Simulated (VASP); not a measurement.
## FeAs (Westerveldite): input slips in a magnetic run and what they do

Some runs on the magnet FeAs (Westerveldite) get a fault in the input on purpose. Which of them show, and how? The starting structure is a measured crystal structure from the Crystallography Open Database. The reference starts from antiferromagnetic moments, in one pattern that fits into this cell.

Main program and level: VASP 6.6.1; Kohn-Sham DFT with plane waves and PAW; PBEsol.

The database entry behind the starting cell differs from later determinations by our own check (old inner coordinates), so it need not match the best structure at ambient conditions.

## Step 1: Starting point

The structure is orthorhombic, space group Pnma (No. 62). Conventional cell: a = 5.439 Å, b = 3.373 Å, c = 6.028 Å, α = 90.00°, β = 90.00°, γ = 90.00°. Nearest to As lie 6 Fe at 2.34 to 2.57 Å. Fe has 6 As at 2.34 to 2.57 Å nearest. Farther neighbours are not listed.

Coordinates:

```xyz
8
Lattice="5.4390 0.0000 0.0000 0.0000 3.3730 0.0000 0.0000 0.0000 6.0280" Properties=species:S:1:pos:R:3 pbc="T T T"
As    1.6317    2.5297    5.5458
As    3.8073    0.8433    0.4822
As    1.0878    0.8433    2.5318
As    4.3512    2.5297    3.4962
Fe    2.6651    2.5297    1.8687
Fe    2.7739    0.8433    4.1593
Fe    0.0544    0.8433    4.8827
Fe    5.3846    2.5297    1.1453
```

## Step 2: Reference run

INCAR

```
SYSTEM = FeAs
PREC = Accurate
ENCUT = 400
EDIFF = 1E-06
NELM = 150
ISMEAR = 1
SIGMA = 0.15
LREAL = .FALSE.
ALGO = Normal
GGA = PS
NBANDS = 38
ISPIN = 2
MAGMOM = 0 0 0 0 3 -3 3 -3
LMAXMIX = 4
LORBIT = 11
LWAVE = .FALSE.
LCHARG = .FALSE.
KPAR = 4
```

POSCAR

```
FeAs
1.0
    5.4390000000      0.0000000000      0.0000000000
    0.0000000000      3.3730000000      0.0000000000
    0.0000000000      0.0000000000      6.0280000000
As Fe
4 4
Direct
    0.3000000000      0.7500000000      0.9200000000
    0.7000000000      0.2500000000      0.0800000000
    0.2000000000      0.2500000000      0.4200000000
    0.8000000000      0.7500000000      0.5800000000
    0.4900000000      0.7500000000      0.3100000000
    0.5100000000      0.2500000000      0.6900000000
    0.0100000000      0.2500000000      0.8100000000
    0.9900000000      0.7500000000      0.1900000000
```

KPOINTS

```
Automatic mesh
0
Gamma
6 10 6
0 0 0
```

PAW data sets: As and Fe (PBE family, release 64).

The run is started by

```console
> mpirun -np 4 vasp_std
```

Log:

```text
[banner, memory and clock lines left out]
running    4 mpi-ranks, on    1 nodes
 distrk:  each k-point on    1 cores,    4 groups
 distr:  one band on    1 cores,    1 groups

 POSCAR found type information on POSCAR AsFe
 POSCAR found :  2 types and       8 ions
|                                                                             |
|               ----> ADVICE to this user running VASP <----                  |
|                                                                             |
|     You enforced a specific xc type in the INCAR file but a different       |
|     [... a line on the potential file left out ...]
|     I HOPE YOU KNOW WHAT YOU ARE DOING!                                     |
|                                                                             |

 LDA part: xc-table for (Slater+PW92), standard interpolation
 POSCAR, INCAR and KPOINTS ok, starting setup
 FFT: planning ... GRIDC
 FFT: planning ... GRID_SOFT
 FFT: planning ... GRID
 WAVECAR not read
 entering main loop
       N       E                     dE             d eps       ncg     rms          rms(c)
DAV:   1     0.357235849715E+03    0.35724E+03   -0.17890E+04 14592   0.119E+03
DAV:   2    -0.293755285220E+02   -0.38661E+03   -0.36862E+03 14592   0.321E+02
DAV:   3    -0.621284001380E+02   -0.32753E+02   -0.30531E+02 17604   0.107E+02
DAV:   4    -0.636604018692E+02   -0.15320E+01   -0.15112E+01 18736   0.231E+01
DAV:   5    -0.637021199677E+02   -0.41718E-01   -0.41685E-01 18594   0.348E+00    0.270E+01
DAV:   6    -0.699685728084E+02   -0.62665E+01   -0.93078E+01 19904   0.121E+02    0.353E+01
DAV:   7    -0.579965136948E+02    0.11972E+02   -0.42356E+01 16678   0.936E+01    0.599E+00
DAV:   8    -0.583720891220E+02   -0.37558E+00   -0.53127E+00 16738   0.104E+01    0.410E+00
DAV:   9    -0.582473224973E+02    0.12477E+00   -0.39999E-01 20650   0.700E+00    0.114E+00
DAV:  10    -0.582396970813E+02    0.76254E-02   -0.34497E-02 22744   0.138E+00    0.419E-01
DAV:  11    -0.582384900451E+02    0.12070E-02   -0.44298E-03 17352   0.713E-01    0.174E-01
DAV:  12    -0.582384586287E+02    0.31416E-04   -0.23502E-04 18420   0.183E-01    0.678E-02
DAV:  13    -0.582384830184E+02   -0.24390E-04   -0.13909E-04 23318   0.154E-01    0.447E-02
DAV:  14    -0.582384893453E+02   -0.63269E-05   -0.45817E-05 22754   0.681E-02    0.194E-02
DAV:  15    -0.582384923005E+02   -0.29552E-05   -0.10626E-05 18658   0.367E-02    0.160E-02
DAV:  16    -0.582384922432E+02    0.57347E-07   -0.21537E-06 10058   0.151E-02
   1 F= -.58238492E+02 E0= -.58243137E+02  d E =0.139341E-01  mag=     0.0000
```

Elapsed: 2.9 min, on 4 MPI ranks of AMD EPYC 7R43, shared host; peak memory 1.8 GiB; 11 min of CPU time.

Lines that name or quote the potential files are left out of all logs, and their timing lines are given in words.

Parts of OUTCAR (step 2):

```text
ion  position               nearest neighbor table
   1  0.300  0.750  0.920-   8 2.34   7 2.40   7 2.40   6 2.46   6 2.46   5 2.57   2 2.92   2 2.92

  LATTYP: Found a simple orthorhombic cell.
 ALAT       =     3.3730000000
 B/A-ratio  =     1.6125111177
 C/A-ratio  =     1.7871331159

 Subroutine GETGRP returns: Found  8 space group operations
 (whereof  2 operations were pure point group operations)

The static configuration has the point symmetry S_2 .
 The point group associated with its full space group is D_2h.

 Found     96 irreducible k-points:

   k-points           NKPTS =     96   k-points in BZ     NKDIM =     96   number of bands    NBANDS=     38

   dimension x,y,z NGX =    36 NGY =   24 NGZ =   40
   dimension x,y,z NGXF=    72 NGYF=   48 NGZF=   80

   ENCUT  =  400.0 eV  29.40 Ry    5.42 a.u.   8.87  5.50  9.83*2*pi/ulx,y,z

   NELECT =      52.0000    total number of electrons

 k-points in reciprocal lattice and weights: Automatic mesh
   0.00000000  0.00000000  0.00000000       0.003
   0.16666667  0.00000000  0.00000000       0.006
   0.33333333  0.00000000  0.00000000       0.006
   0.50000000  0.00000000  0.00000000       0.003
   0.00000000  0.10000000  0.00000000       0.006
   0.16666667  0.10000000  0.00000000       0.011
   0.33333333  0.10000000  0.00000000       0.011
   0.50000000  0.10000000  0.00000000       0.006
   0.00000000  0.20000000  0.00000000       0.006
[...]
0.33333333  0.50000000  0.50000000       0.006
   0.50000000  0.50000000  0.50000000       0.003

 average (electrostatic) potential at core
       1 -47.7707       2 -47.7707       3 -47.7707       4 -47.7707       5 -41.9404
       6 -41.9404       7 -41.9404       8 -41.9404

 E-fermi :   6.9359

 spin component 1
 k-point     1 :       0.0000    0.0000    0.0000
  band No.  band energies     occupation
    ...
     23       6.3353      1.00000
     24       6.3938      1.00000
     25       6.4218      1.00001
     26       6.7475      1.03531
     27       6.8115      0.99713
     28       7.3934     -0.00007
     29       8.0342     -0.00000
     30       8.3691     -0.00000
     31       9.6334     -0.00000
     32       9.7860     -0.00000
    ...

 k-point     2 :       0.1667    0.0000    0.0000
  band No.  band energies     occupation
    ...
     23       6.4540      1.00003
     24       6.4941      1.00013
     25       6.6348      1.00782
     26       6.7977      1.01490
     27       6.8610      0.86940
     28       7.3867     -0.00009
     29       8.0504     -0.00000
     30       8.6300     -0.00000
     31       9.2956     -0.00000
     32       9.7538     -0.00000
    ...

 k-point     3 :       0.3333    0.0000    0.0000
  band No.  band energies     occupation
    ...
     22       6.3279      1.00000
     23       6.6286      1.00682
     24       6.6428      1.00926
     25       6.7242      1.03135
     26       6.8560      0.88752
     27       7.3723     -0.00015
     28       7.5266     -0.00000
     29       7.9694     -0.00000
     30       8.6464     -0.00000
     31       9.4167     -0.00000
    ...

 k-point     4 :       0.5000    0.0000    0.0000
  band No.  band energies     occupation
    ...
     22       6.3418      1.00000
     23       6.6732      1.01639
     24       6.6830      1.01918
     25       6.7158      1.02909
     26       6.8612      0.86868
     27       7.3580     -0.00025
     28       7.7760     -0.00000
     29       8.5256     -0.00000
     30       8.5419     -0.00000
     31       8.7908     -0.00000
    ...

 k-point     5 :       0.0000    0.1000    0.0000
  band No.  band energies     occupation
    ...
     23       6.3415      1.00000
     24       6.5058      1.00019
     25       6.6853      1.01986
     26       6.7523      1.03546
     27       6.7702      1.03284
     28       7.4615     -0.00000
     29       8.2384     -0.00000
     30       8.2477     -0.00000
     31       9.0576     -0.00000
     32       9.2302     -0.00000
    ...

 k-point     6 :       0.1667    0.1000    0.0000
  band No.  band energies     occupation
    ...
     23       6.3645      1.00000
     24       6.6427      1.00923
     25       6.6933      1.02229
     26       6.7806      1.02839
     27       6.8555      0.88900
     28       7.4633     -0.00000
     29       8.3026     -0.00000
     30       8.4596     -0.00000
     31       9.0237     -0.00000
     32       9.1972     -0.00000
    ...

  Total       -5.2462307     -7.1056911     -6.7991725      0.0000000      0.0000000      0.0000000
  in kB      -76.0062538   -102.9457126    -98.5049370      0.0000000      0.0000000      0.0000000
  external PRESSURE =     -92.4856344 kB  Pullay stress =       0.0000000 kB

  energy-cutoff  :      400.00
  volume of cell :      110.59
      direct lattice vectors                 reciprocal lattice vectors
     5.439000000  0.000000000  0.000000000     0.183857327  0.000000000  0.000000000
     0.000000000  3.373000000  0.000000000     0.000000000  0.296471983  0.000000000
     0.000000000  0.000000000  6.028000000     0.000000000  0.000000000  0.165892502

 POSITION                                       TOTAL-FORCE (eV/Angst)
 -----------------------------------------------------------------------------------
      1.63170      2.52975      5.54576         0.108171     -0.000000      0.178667
      3.80730      0.84325      0.48224        -0.108171      0.000000     -0.178667
      1.08780      0.84325      2.53176        -0.108171     -0.000000      0.178667
      4.35120      2.52975      3.49624         0.108171     -0.000000     -0.178667
      2.66511      2.52975      1.86868         0.342720      0.000000     -0.707519
      2.77389      0.84325      4.15932        -0.342720      0.000000      0.707519
      0.05439      0.84325      4.88268        -0.342720      0.000000     -0.707519
      5.38461      2.52975      1.14532         0.342720      0.000000      0.707519
 -----------------------------------------------------------------------------------
    total drift:                                0.000000      0.000000     -0.000000

  FREE ENERGIE OF THE ION-ELECTRON SYSTEM (eV)
  ---------------------------------------------------
  free  energy   TOTEN  =       -58.2384922432 eV

  energy  without entropy=      -58.2524263143  energy(sigma->0) =      -58.24313693

 total charge
# of ion       s       p       d       tot
------------------------------------------
    1        1.210   1.495   0.101   2.805
    2        1.210   1.495   0.101   2.805
    3        1.210   1.495   0.101   2.805
    4        1.210   1.495   0.101   2.805
    5        0.385   0.506   6.462   7.353
    6        0.385   0.506   6.462   7.353
    7        0.385   0.506   6.462   7.353
    8        0.385   0.506   6.462   7.353
--------------------------------------------------
tot          6.381   8.003  26.249  40.633

 magnetization (x)
# of ion       s       p       d       tot
------------------------------------------
    1        0.002  -0.007   0.000  -0.005
    2       -0.002   0.007  -0.000   0.005
    3        0.002  -0.007   0.000  -0.005
    4       -0.002   0.007  -0.000   0.005
    5        0.014   0.018   1.233   1.265
    6       -0.014  -0.018  -1.233  -1.265
    7        0.014   0.018   1.233   1.265
    8       -0.014  -0.018  -1.233  -1.265
--------------------------------------------------
tot          0.000   0.000   0.000   0.000

[... 1 further part left out ...]
```

The PAW data sets were made with PBE, which is usual practice but a small mismatch for other functionals. At this level the cell is under a tension of 9.2 GPa, so at these settings it is away from equilibrium.

Reference: the moments inside the Fe spheres have a mean size of 1.26 μB, and the cell carries 0.00 μB, with no gap.

## Step 3: Run with too few electronic steps

A slip made on purpose: too few electronic steps. Against step 2 the input has NELM = 5.

INCAR: that of step 2 with these lines changed.

```diff
@@ -4,3 +4,3 @@
 EDIFF = 1E-06
-NELM = 150
+NELM = 5
 ISMEAR = 1
```

POSCAR is that of step 2.

KPOINTS is that of step 2.

The run is started by

```console
> mpirun -np 4 vasp_std
```

Log:

```text
[banner, memory and clock lines left out]
running    4 mpi-ranks, on    1 nodes
[...]
[... a notice as in an earlier step ...]

 LDA part: xc-table for (Slater+PW92), standard interpolation
 POSCAR, INCAR and KPOINTS ok, starting setup
[...]
entering main loop
       N       E                     dE             d eps       ncg     rms          rms(c)
[... 4 cycles as in an earlier step ...]
DAV:   5    -0.637021199677E+02   -0.41718E-01   -0.41685E-01 18594   0.348E+00
|                                                                             |
|           W    W    AA    RRRRR   N    N  II  N    N   GGGG   !!!           |
|           W    W   A  A   R    R  NN   N  II  NN   N  G    G  !!!           |
|           W    W  A    A  R    R  N N  N  II  N N  N  G       !!!           |
|           W WW W  AAAAAA  RRRRR   N  N N  II  N  N N  G  GGG   !            |
|           WW  WW  A    A  R   R   N   NN  II  N   NN  G    G                |
|           W    W  A    A  R    R  N    N  II  N    N   GGGG   !!!           |
|                                                                             |
|     The electronic self-consistency was not achieved in the given           |
|     number of steps (NELM). The forces and other quantities evaluated       |
|     might not be reliable so examine the results carefully. If you find     |
|     spurious results, we suggest increasing NELM, if you were close to      |
|     convergence or switching to a different ALGO or adjusting the           |
|     density mixing parameters otherwise.                                    |
|                                                                             |

   1 F= -.63702120E+02 E0= -.63705017E+02  d E =0.869231E-02  mag=    -0.0000
```

It took 81 s on 4 MPI ranks; peak memory 1.8 GiB.

Parts of OUTCAR (step 3):

```text
  Total     -179.7835236   -181.5058937   -185.8903538      0.0000000      0.0000000      0.0000000
  in kB    -2604.6647152  -2629.6180389  -2693.1391468      0.0000000      0.0000000      0.0000000
  external PRESSURE =   -2642.4739670 kB  Pullay stress =       0.0000000 kB

 POSITION                                       TOTAL-FORCE (eV/Angst)
 -----------------------------------------------------------------------------------
      1.63170      2.52975      5.54576         0.199244      0.000000      0.041042
      3.80730      0.84325      0.48224        -0.199244      0.000000     -0.041042
      1.08780      0.84325      2.53176        -0.199244     -0.000000      0.041042
      4.35120      2.52975      3.49624         0.199244     -0.000000     -0.041042
      2.66511      2.52975      1.86868         0.141779     -0.000000     -0.627150
      2.77389      0.84325      4.15932        -0.141779      0.000000      0.627150
      0.05439      0.84325      4.88268        -0.141779      0.000000     -0.627150
      5.38461      2.52975      1.14532         0.141779     -0.000000      0.627150
 -----------------------------------------------------------------------------------
    total drift:                                0.000000      0.000000     -0.000000

  FREE ENERGIE OF THE ION-ELECTRON SYSTEM (eV)
  ---------------------------------------------------
  free  energy   TOTEN  =       -63.7021199677 eV

  energy  without entropy=      -63.7108122813  energy(sigma->0) =      -63.70501741

 magnetization (x)
# of ion       s       p       d       tot
------------------------------------------
    1        0.004  -0.013  -0.001  -0.009
    2       -0.004   0.013   0.001   0.009
    3        0.004  -0.013  -0.001  -0.009
    4       -0.004   0.013   0.001   0.009
    5        0.033   0.047   2.004   2.084
    6       -0.033  -0.047  -2.004  -2.084
    7        0.033   0.047   2.004   2.084
    8       -0.033  -0.047  -2.004  -2.084
--------------------------------------------------
tot          0.000   0.000   0.000   0.000

[... 2 parts as in an earlier step ...]

[... 1 further part left out ...]
[key lines of the parts left out:]
E-fermi :   8.8227
```

The electronic loop didn't reach EDIFF within its 5 cycles (NELM).

## Step 4: Run with spin polarisation switched off

A slip made on purpose: spin polarisation switched off. Against step 2 the input has no ISPIN and no MAGMOM (also changed: NELM, NBANDS and LMAXMIX).

INCAR

```
SYSTEM = FeAs
PREC = Accurate
ENCUT = 400
EDIFF = 1E-06
NELM = 60
ISMEAR = 1
SIGMA = 0.15
LREAL = .FALSE.
ALGO = Normal
GGA = PS
NBANDS = 34
LORBIT = 11
LWAVE = .FALSE.
LCHARG = .FALSE.
KPAR = 4
```

POSCAR is that of step 3.

KPOINTS is that of step 3.

The run is started by

```console
> mpirun -np 4 vasp_std
```

Log:

```text
[... set-up lines as in an earlier step ...]
 entering main loop
       N       E                     dE             d eps       ncg     rms          rms(c)
DAV:   1     0.360732224825E+03    0.36073E+03   -0.18201E+04  6528   0.133E+03
DAV:   2    -0.264164089260E+02   -0.38715E+03   -0.37441E+03  6528   0.354E+02
DAV:   3    -0.619546975766E+02   -0.35538E+02   -0.33761E+02  8994   0.117E+02
DAV:   4    -0.636349790656E+02   -0.16803E+01   -0.16406E+01  9562   0.273E+01
[...]
DAV:  13    -0.579643367606E+02    0.87368E-05   -0.16234E-04 10306   0.758E-02    0.255E-02
DAV:  14    -0.579643298228E+02    0.69378E-05   -0.27084E-05  9980   0.416E-02    0.459E-03
DAV:  15    -0.579643297891E+02    0.33695E-07   -0.14683E-06  3848   0.901E-03
   1 F= -.57964330E+02 E0= -.57961616E+02  d E =-.814051E-02
```

Elapsed: 1.8 min, on 4 MPI ranks; peak memory 1.1 GiB; 7 min of CPU time.

From OUTCAR (step 4):

```text
  Total       -9.3900890     -7.4443790     -9.6907490      0.0000000      0.0000000      0.0000000
  in kB     -136.0415732   -107.8525497   -140.3974705      0.0000000      0.0000000      0.0000000
  external PRESSURE =    -128.0971978 kB  Pullay stress =       0.0000000 kB

 POSITION                                       TOTAL-FORCE (eV/Angst)
 -----------------------------------------------------------------------------------
      1.63170      2.52975      5.54576         0.039312     -0.000000      0.084239
      3.80730      0.84325      0.48224        -0.039312     -0.000000     -0.084239
      1.08780      0.84325      2.53176        -0.039312     -0.000000      0.084239
      4.35120      2.52975      3.49624         0.039312     -0.000000     -0.084239
      2.66511      2.52975      1.86868         0.311834     -0.000000     -0.711557
      2.77389      0.84325      4.15932        -0.311834     -0.000000      0.711557
      0.05439      0.84325      4.88268        -0.311834      0.000000     -0.711557
      5.38461      2.52975      1.14532         0.311834     -0.000000      0.711557
 -----------------------------------------------------------------------------------
    total drift:                                0.000000      0.000000     -0.000000

  FREE ENERGIE OF THE ION-ELECTRON SYSTEM (eV)
  ---------------------------------------------------
  free  energy   TOTEN  =       -57.9643297891 eV

  energy  without entropy=      -57.9561892753  energy(sigma->0) =      -57.96161628

[... 1 part as in an earlier step ...]

[... 2 further parts left out ...]
[key lines of the parts left out:]
E-fermi :   6.7734
```

Without spin polarisation there are no moments by construction; the energy lies +35.2 meV an atom from the reference.

(Part 1 of 2 ends here.)

[Lines on the potential files, build, host, timing and source positions are cut from VASP's logs without a mark.]

[Logs are printed without paths, hosts, clocks, repeated set-up lines and the standing remarks that a program may print on its own settings, such as how far it seeks lower states.]

[Hosts, paths, dates, database ids (printed as entryN), source tags and the programs' standing remarks are cut or masked in the printed files.]
